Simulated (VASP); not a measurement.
# LuPd (Pm-3m) in VASP: notebook, part 2 of 2

VASP 6.6.1.

**3. Single point, PBEsol (20.71 Å³/atom)**

This run uses another cell than the first one, of 20.71 Å³/atom.

File INCAR:

```
ALGO = Normal
EDIFF = 1E-7
ENCUT = 520
GGA = PS
ISIF = 2
ISMEAR = -1
LASPH = T
LCHARG = F
LREAL = F
LWAVE = F
NBANDS = 24
NELM = 80
PREC = Accurate
SIGMA = 0.05
```

File KPOINTS:

```
k-points
0
Gamma
  10 10 10
```

File POSCAR:

```
LuPd
1.0
    3.4599393640      0.0000000000      0.0000000000
    0.0000000000      3.4599393640      0.0000000000
    0.0000000000      0.0000000000      3.4599393640
Lu Pd
1 1
Direct
    0.0000000000      0.0000000000      0.0000000000
    0.5000000000      0.5000000000      0.5000000000
```

Potentials or basis: VASP PAW PBE potentials, release 64 (Lu, Pd).

Run with:

```bash
$ cat potpaw_PBE.64/Lu/POTCAR potpaw_PBE.64/Pd/POTCAR > POTCAR
$ mpirun -np 1 vasp_std > vasp.out
```

OUTCAR:

```text
EDIFF = 1E-7
   ENCUT = 520
   GGA = PS
   ISIF = 2
   ISMEAR = -1
   LASPH = T
   LREAL = F
   NELM = 80
   PREC = Accurate

 ion  position               nearest neighbor table
   1  0.000  0.000  0.000-   2 3.00   2 3.00   2 3.00   2 3.00   2 3.00   2 3.00   2 3.00   2 3.00

   2  0.500  0.500  0.500-   1 3.00   1 3.00   1 3.00   1 3.00   1 3.00   1 3.00   1 3.00   1 3.00

  LATTYP: Found a simple cubic cell.
 ALAT       =     3.4599393640

  Lattice vectors:

 A1 = (   3.4599393640,   0.0000000000,   0.0000000000)
 A2 = (   0.0000000000,   3.4599393640,   0.0000000000)
 A3 = (   0.0000000000,   0.0000000000,   3.4599393640)

Analysis of symmetry for initial positions (statically):
=====================================================================
 Subroutine PRICEL returns:
 Original cell was already a primitive cell.

 Routine SETGRP: Setting up the symmetry group for a
 simple cubic supercell.

 Subroutine GETGRP returns: Found 48 space group operations
 (whereof 48 operations were pure point group operations)
 out of a pool of 48 trial point group operations.

The static configuration has the point symmetry O_h .

Analysis of symmetry for dynamics (positions and initial velocities):
=====================================================================
 Subroutine PRICEL returns:
 Original cell was already a primitive cell.

 Routine SETGRP: Setting up the symmetry group for a
 simple cubic supercell.

 Subroutine GETGRP returns: Found 48 space group operations
 (whereof 48 operations were pure point group operations)
 out of a pool of 48 trial point group operations.

The dynamic configuration has the point symmetry O_h .

 Subroutine INISYM returns: Found 48 space group operations
 (whereof 48 operations are pure point group operations),
 and found     1 'primitive' translations

[... 108 lines left out ...]
   EFERMI =   0.00;   METHOD = LEGACY
   ISMEAR =    -1;   SIGMA  =   0.05  broadening in eV -4-tet -1-fermi 0-gaus
   EFERMI_NEDOS =   21; number of points for ismear=-14 and -15
   IALGO  =     38    algorithm
   IMIX   =      4    mixing-type and parameters
     AMIX     =   0.40;   BMIX     =  1.00
     AMIX_MAG =   1.60;   BMIX_MAG =  1.00
  volume/ion in A,a.u.               =      20.71       139.76
  Fermi-wavevector in a.u.,A,eV,Ry     =   1.547732  2.924789 32.592397  2.395474
  Thomas-Fermi vector in A             =   2.652783
   LORBIT       =      0    0 simple, 1 ext, 2 COOP (PROOUT), +10 PAW based schemes
   GGA     = PS    functional components
   LHFCALC =     F    Hartree Fock is set to
   AEXX    =    0.0000 exact exchange contribution
   IVDW    =     0    specifies the selected vdW correction
   LEPSILON=     F    determine dielectric tensor
   LRPA    =     F    only Hartree local field effects (RPA)
 non-spin polarized calculation
  energy-cutoff  :      520.00
  volume of cell :       41.42
 maximum number of plane-waves:      1141
 NGX is ok and might be reduce to    28
   NGX = 13   NGY = 13   NGZ = 13

 number of electron      34.9999987 magnetization

 Free energy of the ion-electron system (eV)
  ---------------------------------------------------
  ext. energy  EPLUGINS =         0.00000000
  ---------------------------------------------------
  free energy    TOTEN  =       -12.66037283 eV

  energy without entropy =      -12.64493598  energy(sigma->0) =      -12.65265441

 E-fermi :   5.3479     XC(G=0): -12.0044

 val. band max:        5.3242943841   @ k =   0.4000   0.4000   0.3000
 cond. band min:       5.3520685198   @ k =   0.5000   0.4000   0.3000
 fundamental gap:      0.0277741357
 Fermi energy:         5.3479336686

 k-point     1 :       0.0000    0.0000    0.0000
  band No.  band energies     occupation
      1     -50.9965      2.00000
      2     -21.5458      2.00000
      3     -21.5458      2.00000
      4     -21.5458      2.00000
      5      -1.6191      2.00000
      6       0.3257      2.00000
[... 637 lines left out ...]
     23      11.6308      0.00000
     24      15.2291      0.00000

 [... further k-points ...]

------------------------ aborting loop because EDIFF is reached ----------------------------------------

  FORCE on cell =-STRESS in cart. coord.  units (eV):
  Direction    XX          YY          ZZ          XY          YZ          ZX
  --------------------------------------------------------------------------------------
  -------------------------------------------------------------------------------------
  Total       -1.4519309     -1.4519309     -1.4519309     -0.0000000     -0.0000000      0.0000000
  in kB      -56.1631001    -56.1631001    -56.1631001     -0.0000000     -0.0000000      0.0000000
  external PRESSURE =     -56.1631001 kB  Pullay stress =       0.0000000 kB

 VOLUME and BASIS-vectors are now :
 -----------------------------------------------------------------------------
  energy-cutoff  :      520.00
  volume of cell :       41.42
      direct lattice vectors                 reciprocal lattice vectors
     3.459939364  0.000000000  0.000000000     0.289022406  0.000000000  0.000000000
     0.000000000  3.459939364  0.000000000     0.000000000  0.289022406  0.000000000
     0.000000000  0.000000000  3.459939364     0.000000000  0.000000000  0.289022406

 POSITION                                       TOTAL-FORCE (eV/Angst)
 -----------------------------------------------------------------------------------
      0.00000      0.00000      0.00000         0.000000      0.000000      0.000000
      1.72997      1.72997      1.72997         0.000000      0.000000      0.000000
 -----------------------------------------------------------------------------------
    total drift:                               -0.000000      0.000000      0.000000

  FREE ENERGIE OF THE ION-ELECTRON SYSTEM (eV)
  ---------------------------------------------------
  free  energy   TOTEN  =       -12.6603728274 eV

  energy  without entropy=      -12.6449359833  energy(sigma->0) =      -12.65265441
```

Wall time 28 s (1 thread of Intel Xeon 6975P-C (Granite Rapids), shared host); peak memory 0.21 GiB.

Results:

- Free energy: -12.6604 eV
- Pressure: -5.6 GPa
- Band gap on the k mesh: zero (an odd number of electrons rules out a gap without spin polarisation)

Levels at points of the mesh, in eV from the Fermi level:
| k point | band 14 | band 15 | band 16 | band 17 | band 18 | band 19 | band 20 | band 21 |
| --- | --- | --- | --- | --- | --- | --- | --- | --- |
| (0.00, 0.00, 0.00) | -4.32 | -2.75 | -2.75 | -2.75 | 1.65 | 1.65 | 5.64 | 5.64 |
| (0.50, 0.00, 0.00) | -3.49 | -2.88 | -2.88 | -2.47 | -0.91 | 0.47 | 2.25 | 2.25 |
| (0.50, 0.50, 0.00) | -3.42 | -3.42 | -2.01 | -0.78 | 0.79 | 0.79 | 2.03 | 4.78 |
| (0.50, 0.50, 0.50) | -3.53 | -1.98 | -1.98 | -1.10 | -1.10 | -1.10 | 4.18 | 6.79 |

Caveat: the cell stands under tension; the PAW data sets were made with another functional, which shifts forces and pressure a little; spin-orbit coupling is left out, which moves the levels of the heavy elements.

The gap in the log of VASP goes by the Fermi energy; the results here count the filled bands.